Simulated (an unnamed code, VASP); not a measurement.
# Cross-check of AlRu between VASP and the unnamed code, part 2 of 2

Wanted: the spread between two codes on one cell, functional and k mesh. The cell is taken from a series of runs on this material, whose earlier steps may have relaxed, scaled, displaced or heated it; both programs get it as it stands.

VASP 6.6.1 and the unnamed code.

So far: The structure; the unnamed code: zone-centre phonons, PBEsol.

**3. VASP: zone-centre phonons, PBEsol**

Level of this step: PBEsol; plane waves and PAW (Al, Ru_pv) (VASP).

The same cell, functional, mesh and smearing now go to VASP, with its own data sets.

Lines of VASP's logs that name or quote its potential files are left out.

Input file INCAR:

```
SYSTEM = AlRu
PREC = Accurate
ENCUT = 500
EDIFF = 1E-08
NELM = 120
ISMEAR = 1
SIGMA = 0.2
LREAL = .FALSE.
ALGO = Normal
GGA = PS
NBANDS = 14
LASPH = .TRUE.
LORBIT = 11
LWAVE = .FALSE.
LCHARG = .FALSE.
ISIF = 2
IBRION = 8
GGA_COMPAT = .FALSE.
KPAR = 2
```

Input file POSCAR:

```
AlRu
1.0
    2.9891817124      0.0165848002      0.0000000000
    0.0165848002      2.9891817124      0.0000000000
    0.0000000000      0.0000000000      2.9638414386
Al Ru
1 1
Direct
    0.0000000000      0.0000000000      0.0000000000
    0.5000000000      0.5000000000      0.5000000000
```

Input file KPOINTS:

```
Automatic mesh
0
Gamma
16 16 16
0 0 0
```

The projector-augmented-wave data sets are Al and Ru_pv (PBE family, release 64).

The run is started by

```console
mpirun -np 2 vasp_std
```

Numbers of over 12 decimals in the logs are rounded to 6 here.

What it wrote:

```text
[banner, memory and clock lines left out]
running    2 mpi-ranks, on    1 nodes
 distrk:  each k-point on    1 cores,    2 groups
 distr:  one band on    1 cores,    1 groups

 POSCAR found type information on POSCAR AlRu
 POSCAR found :  2 types and       2 ions
|                                                                             |
|               ----> ADVICE to this user running VASP <----                  |
|                                                                             |
|     You enforced a specific xc type in the INCAR file but a different       |
|     [... a line on the potential file left out ...]
|     I HOPE YOU KNOW WHAT YOU ARE DOING!                                     |
|                                                                             |

 LDA part: xc-table for (Slater+PW92), standard interpolation
 POSCAR, INCAR and KPOINTS ok, starting setup
 FFT: planning ... GRIDC
 FFT: planning ... GRID_SOFT
 FFT: planning ... GRID
 WAVECAR not read
 entering main loop
       N       E                     dE             d eps       ncg     rms          rms(c)
DAV:   1     0.110202939862E+03    0.11020E+03   -0.92036E+03 19084   0.109E+03
DAV:   2    -0.144777675844E+02   -0.12468E+03   -0.11926E+03 20358   0.313E+02
DAV:   3    -0.162973730523E+02   -0.18196E+01   -0.18105E+01 22548   0.401E+01
DAV:   4    -0.163122870959E+02   -0.14914E-01   -0.14911E-01 23256   0.367E+00
DAV:   5    -0.163125591246E+02   -0.27203E-03   -0.27202E-03 23548   0.430E-01    0.135E+01
DAV:   6    -0.156159203940E+02    0.69664E+00   -0.30718E+00 18954   0.201E+01    0.243E+00
DAV:   7    -0.155346738061E+02    0.81247E-01   -0.24383E-01 19752   0.585E+00    0.214E+00
DAV:   8    -0.155156505294E+02    0.19023E-01   -0.21975E-02 23628   0.121E+00    0.213E-01
DAV:   9    -0.155154093225E+02    0.24121E-03   -0.72668E-04 22650   0.183E-01    0.142E-01
DAV:  10    -0.155153985991E+02    0.10723E-04   -0.38257E-05 23736   0.713E-02    0.160E-02
DAV:  11    -0.155153966975E+02    0.19016E-05   -0.46977E-06 23802   0.260E-02    0.676E-03
DAV:  12    -0.155153963131E+02    0.38438E-06   -0.10074E-07 22778   0.328E-03    0.612E-04
DAV:  13    -0.155153962765E+02    0.36549E-07   -0.35590E-09 17472   0.629E-04    0.278E-04
DAV:  14    -0.155153962638E+02    0.12749E-07   -0.44901E-10 16506   0.189E-04    0.332E-05
DAV:  15    -0.155153962672E+02   -0.33669E-08   -0.13367E-10 15744   0.111E-04
   1 F= -.15515396E+02 E0= -.15514957E+02  d E =-.131824E-02
 Linear response reoptimize wavefunctions to high precision
DAV:   1    -0.155153962664E+02    0.76284E-09   -0.38980E-11 17016   0.583E-05
DAV:   2    -0.155153962664E+02    0.36380E-11   -0.10883E-11 14520   0.230E-05
 Linear response DOF=           4
 Linear response progress:
  Degree of freedom:   1/  4
       N       E                     dE             d eps       ncg     rms          rms(c)
RMM:   1    -0.665748675257E-02   -0.66575E-02    0.42495E-03 61458   0.111E+00
RMM:   2    -0.616706131398E-02    0.49043E-03   -0.43605E-04 49652   0.151E-01    0.613E-02
RMM:   3    -0.611642617304E-02    0.50635E-04   -0.16789E-04 48346   0.796E-02    0.292E-02
RMM:   4    -0.618671792514E-02   -0.70292E-04   -0.83788E-05 51707   0.532E-02    0.726E-03
RMM:   5    -0.619176269487E-02   -0.50448E-05   -0.26171E-06 49963   0.151E-02    0.186E-03
RMM:   6    -0.619477487352E-02   -0.30122E-05   -0.21074E-07 56674   0.398E-03    0.855E-04
RMM:   7    -0.619356001505E-02    0.12149E-05   -0.20040E-08 53291   0.114E-03    0.121E-04
RMM:   8    -0.619385544350E-02   -0.29543E-06   -0.34391E-09 56511   0.315E-04    0.771E-05
RMM:   9    -0.619394622694E-02   -0.90783E-07   -0.60085E-10 59774   0.975E-05    0.346E-05
RMM:  10    -0.619395503421E-02   -0.88073E-08    0.41110E-10 60641   0.283E-05    0.268E-06
 first order change of Fermi-energy   0.15407E-03
 force on displaced ion       1 direction 1 :  -8.059   0.391   0.000
 Linear response progress:
  Degree of freedom:   2/  4
       N       E                     dE             d eps       ncg     rms          rms(c)
RMM:   1    -0.649303468245E-02   -0.64930E-02    0.34811E-03 34449   0.108E+00
RMM:   2    -0.601122342450E-02    0.48181E-03   -0.41183E-04 27744   0.146E-01    0.598E-02
RMM:   3    -0.596717212624E-02    0.44051E-04   -0.15378E-04 27049   0.764E-02    0.288E-02
RMM:   4    -0.603620574308E-02   -0.69034E-04   -0.78674E-05 28943   0.517E-02    0.707E-03
RMM:   5    -0.604148190140E-02   -0.52762E-05   -0.23852E-06 27964   0.144E-02    0.176E-03
RMM:   6    -0.604410903363E-02   -0.26271E-05   -0.17707E-07 31708   0.371E-03    0.792E-04
RMM:   7    -0.604302540329E-02    0.10836E-05   -0.15758E-08 29749   0.106E-03    0.112E-04
RMM:   8    -0.604327265086E-02   -0.24725E-06   -0.27362E-09 31498   0.291E-04    0.704E-05
RMM:   9    -0.604337301114E-02   -0.10036E-06   -0.16752E-10 32907   0.893E-05    0.305E-05
RMM:  10    -0.604338053469E-02   -0.75236E-08    0.31812E-12 33518   0.274E-05    0.227E-06
 first order change of Fermi-energy  -0.21776E-03
 force on displaced ion       1 direction 3 :   0.000   0.000  -7.966
 Linear response progress:
  Degree of freedom:   3/  4
       N       E                     dE             d eps       ncg     rms          rms(c)
RMM:   1    -0.543228948297E+00   -0.54323E+00    0.37367E+00 34036   0.644E+01
RMM:   2    -0.651769999397E+00   -0.10854E+00   -0.11902E-01 48601   0.307E+00    0.162E-01
RMM:   3    -0.651840874504E+00   -0.70875E-04   -0.20801E-03 57522   0.357E-01    0.916E-02
RMM:   4    -0.651204650019E+00    0.63622E-03   -0.23900E-04 58251   0.147E-01    0.222E-02
RMM:   5    -0.651120262478E+00    0.84388E-04   -0.20260E-05 62050   0.378E-02    0.999E-03
RMM:   6    -0.651056848641E+00    0.63414E-04   -0.22421E-06 63823   0.119E-02    0.119E-03
RMM:   7    -0.651054995420E+00    0.18532E-05   -0.37956E-07 63577   0.288E-03    0.402E-04
RMM:   8    -0.651055985761E+00   -0.99034E-06   -0.26250E-07 64594   0.127E-03    0.111E-04
RMM:   9    -0.651056949652E+00   -0.96389E-06   -0.35303E-07 69855   0.497E-04    0.657E-05
RMM:  10    -0.651058012133E+00   -0.10625E-05   -0.23544E-07 68544   0.278E-04    0.135E-05
RMM:  11    -0.651057893218E+00    0.11891E-06   -0.13938E-07 68983   0.176E-04    0.588E-06
RMM:  12    -0.651057855691E+00    0.37527E-07   -0.89634E-08 66995   0.126E-04    0.156E-06
RMM:  13    -0.651057847466E+00    0.82249E-08   -0.53561E-08 68639   0.944E-05    0.116E-06
 first order change of Fermi-energy  -0.43416E-03
 force on displaced ion       2 direction 1 :  -8.055   0.393   0.000
 Linear response progress:
  Degree of freedom:   4/  4
       N       E                     dE             d eps       ncg     rms          rms(c)
RMM:   1    -0.542527695957E+00   -0.54253E+00    0.36995E+00 19324   0.642E+01
RMM:   2    -0.650070882200E+00   -0.10754E+00   -0.11751E-01 27383   0.303E+00    0.160E-01
RMM:   3    -0.650103631922E+00   -0.32750E-04   -0.20908E-03 32156   0.354E-01    0.902E-02
RMM:   4    -0.649439569676E+00    0.66406E-03   -0.23352E-04 32358   0.146E-01    0.223E-02
RMM:   5    -0.649354848726E+00    0.84721E-04   -0.19789E-05 34314   0.371E-02    0.963E-03
RMM:   6    -0.649296068347E+00    0.58780E-04   -0.23229E-06 35442   0.116E-02    0.128E-03
RMM:   7    -0.649294336725E+00    0.17316E-05    0.14491E-06 35302   0.267E-03    0.403E-04
RMM:   8    -0.649294400056E+00   -0.63331E-07   -0.60057E-07 36267   0.105E-03    0.192E-04
RMM:   9    -0.649295377856E+00   -0.97780E-06   -0.58935E-07 36824   0.534E-04    0.756E-05
RMM:  10    -0.649296677576E+00   -0.12997E-05   -0.31262E-07 38095   0.298E-04    0.119E-05
RMM:  11    -0.649296575555E+00    0.10202E-06   -0.17862E-07 38482   0.169E-04    0.477E-06
RMM:  12    -0.649296544420E+00    0.31135E-07   -0.10139E-07 37848   0.122E-04    0.181E-06
RMM:  13    -0.649296524630E+00    0.19790E-07   -0.64399E-08 39444   0.933E-05    0.104E-06
RMM:  14    -0.649296535319E+00   -0.10689E-07   -0.38437E-08 35943   0.789E-05    0.576E-07
RMM:  15    -0.649296544107E+00   -0.87880E-08   -0.25436E-08 35497   0.712E-05    0.206E-07
 first order change of Fermi-energy   0.21696E-02
 force on displaced ion       2 direction 3 :  -0.000   0.000  -7.959
 Linear response finished
```

OUTCAR, selected parts (step 3):

```text
ion  position               nearest neighbor table
   1  0.000  0.000  0.000-   2 2.57   2 2.57   2 2.57   2 2.57   2 2.59   2 2.59   2 2.59   2 2.59

  LATTYP: Found a base centered orthorhombic cell.
 ALAT       =     4.2038868687
 B/A-ratio  =     1.0111584589
 C/A-ratio  =     0.7050240720

 Subroutine GETGRP returns: Found  8 space group operations
 (whereof  8 operations were pure point group operations)

The static configuration has the point symmetry D_2h.

 Found    657 irreducible k-points:

   k-points           NKPTS =    657   k-points in BZ     NKDIM =    657   number of bands    NBANDS=     14

   dimension x,y,z NGX =    24 NGY =   24 NGZ =   24
   dimension x,y,z NGXF=    48 NGYF=   48 NGZF=   48

   ENCUT  =  500.0 eV  36.75 Ry    6.06 a.u.   5.45  5.45  5.40*2*pi/ulx,y,z

   NELECT =      17.0000    total number of electrons

 k-points in reciprocal lattice and weights: Automatic mesh
   0.00000000  0.00000000  0.00000000       0.000
   0.06250000  0.00000000  0.00000000       0.001
   0.12500000  0.00000000  0.00000000       0.001
   0.18750000  0.00000000  0.00000000       0.001
   0.25000000  0.00000000  0.00000000       0.001
   0.31250000 -0.00000000  0.00000000       0.001
   0.37500000  0.00000000  0.00000000       0.001
   0.43750000  0.00000000  0.00000000       0.001
   0.50000000  0.00000000  0.00000000       0.000
[...]
-0.43750000  0.43750000  0.50000000       0.000
   0.50000000  0.50000000  0.50000000       0.000

 average (electrostatic) potential at core
       1 -68.1174       2 -67.8739

  Total       -0.2294746     -0.2294746      0.0170463     -0.2464631      0.0000000      0.0000000
  in kB      -13.8834990    -13.8834990      1.0313220    -14.9113262      0.0000000      0.0000000
  external PRESSURE =      -8.9118920 kB  Pullay stress =       0.0000000 kB

  energy-cutoff  :      500.00
  volume of cell :       26.48
      direct lattice vectors                 reciprocal lattice vectors
     2.989181712  0.016584800  0.000000000     0.334550014 -0.001856175  0.000000000
     0.016584800  2.989181712  0.000000000    -0.001856175  0.334550014  0.000000000
     0.000000000  0.000000000  2.963841439     0.000000000  0.000000000  0.337399966

 POSITION                                       TOTAL-FORCE (eV/Angst)
 -----------------------------------------------------------------------------------
      0.00000      0.00000      0.00000         0.000000      0.000000      0.000000
      1.50288      1.50288      1.48192        -0.000000      0.000000      0.000000
 -----------------------------------------------------------------------------------
    total drift:                                0.000000     -0.000000     -0.000000

 Eigenvectors and eigenvalues of the dynamical matrix
 ----------------------------------------------------

   1 f  =    9.847111 THz    61.871223 2PiTHz  328.464264 cm-1    40.724360 meV
             X         Y         Z           dx          dy          dz
      0.000000  0.000000  0.000000    -0.628222    0.628222    0.000000
      1.502883  1.502883  1.481921     0.324557   -0.324557    0.000000

   2 f  =    9.560626 THz    60.071184 2PiTHz  318.908153 cm-1    39.539554 meV
             X         Y         Z           dx          dy          dz
      0.000000  0.000000  0.000000     0.000000    0.000000    0.888506
      1.502883  1.502883  1.481921     0.000000    0.000000   -0.458866

   3 f  =    9.379922 THz    58.935789 2PiTHz  312.880524 cm-1    38.792224 meV
             X         Y         Z           dx          dy          dz
      0.000000  0.000000  0.000000    -0.628254   -0.628254    0.000000
      1.502883  1.502883  1.481921     0.324495    0.324495    0.000000

   4 f/i=    0.000362 THz     0.002275 2PiTHz    0.012078 cm-1     0.001497 meV
             X         Y         Z           dx          dy          dz
      0.000000  0.000000  0.000000     0.324557   -0.324557    0.000000
      1.502883  1.502883  1.481921     0.628222   -0.628222    0.000000

   5 f/i=    0.001280 THz     0.008041 2PiTHz    0.042686 cm-1     0.005292 meV
             X         Y         Z           dx          dy          dz
      0.000000  0.000000  0.000000     0.324495    0.324495    0.000000
      1.502883  1.502883  1.481921     0.628254    0.628254    0.000000

   6 f/i=    0.001726 THz     0.010846 2PiTHz    0.057582 cm-1     0.007139 meV
             X         Y         Z           dx          dy          dz
      0.000000  0.000000  0.000000     0.000000    0.000000   -0.458866
      1.502883  1.502883  1.481921     0.000000    0.000000   -0.888506

 ELASTIC MODULI CONTR FROM IONIC RELAXATION (kBar)
 Direction    XX          YY          ZZ          XY          YZ          ZX
 --------------------------------------------------------------------------------
 XX           0.0000      0.0000      0.0000      0.0000      0.0000      0.0000
 YY           0.0000      0.0000      0.0000      0.0000      0.0000      0.0000
 ZZ           0.0000      0.0000      0.0000      0.0000      0.0000      0.0000
 XY           0.0000      0.0000      0.0000      0.0000      0.0000      0.0000
 YZ           0.0000      0.0000      0.0000      0.0000      0.0000      0.0000
 ZX           0.0000      0.0000      0.0000      0.0000      0.0000      0.0000
 --------------------------------------------------------------------------------
```

**4. Differences**

Known differences besides the potentials themselves: the data sets hold 19 valence electrons in the unnamed code (on its PAW soft_1 files) and 17 in VASP; the cutoff is 420 eV in the unnamed code and 500 eV in VASP; the unnamed code makes its cores anew for this functional, VASP keeps those of its PBE data sets. Total energies have different zeros and are not compared.

Compared:

| quantity | unnamed code | VASP | difference |
| --- | --- | --- | --- |
| optical mode 1 (cm⁻¹) | 311.3 | 312.9 | -0.50 % |
| optical mode 2 (cm⁻¹) | 317.3 | 318.9 | -0.49 % |
| optical mode 3 (cm⁻¹) | 326.8 | 328.5 | -0.52 % |

Modes are paired by rising frequency, not by their patterns, so a pair may set unlike modes beside each other; they are those without the splitting of longitudinal modes.

**5. What came out**

```json
{
  "r.m.s. difference of the optical zone-centre modes, each program's sorted by frequency (zone-centre phonons, PBEsol)": "1.6 cm⁻¹",
  "difference in optical mode 3 (zone-centre phonons, PBEsol)": "-0.5 %"
}
```

What this shows: The r.m.s. difference of the optical zone-centre modes, each program's sorted by frequency is 1.6 cm⁻¹ (zone-centre phonons, PBEsol). The data sets hold unlike numbers of valence electrons (19 in the unnamed code and 17 in VASP), so part of the differences may come from the potentials. Among the rows given in per cent, the largest difference of the zone-centre phonons, PBEsol pair is in optical mode 3, -0.5 %. How closely two codes agree says nothing of how well the functional describes the real material.

[Lines on the potential files, build, host, timing and source positions are cut from VASP's logs without a mark.]

[Logs are printed without paths, hosts, clocks, repeated set-up lines and the standing remarks that a program may print on its own settings, such as how far it seeks lower states.]

[Hosts, paths, dates, database ids (printed as entryN), source tags and the programs' standing remarks are cut or masked in the printed files.]

[VASP runs that did not converge can be left out without a line of their own.]
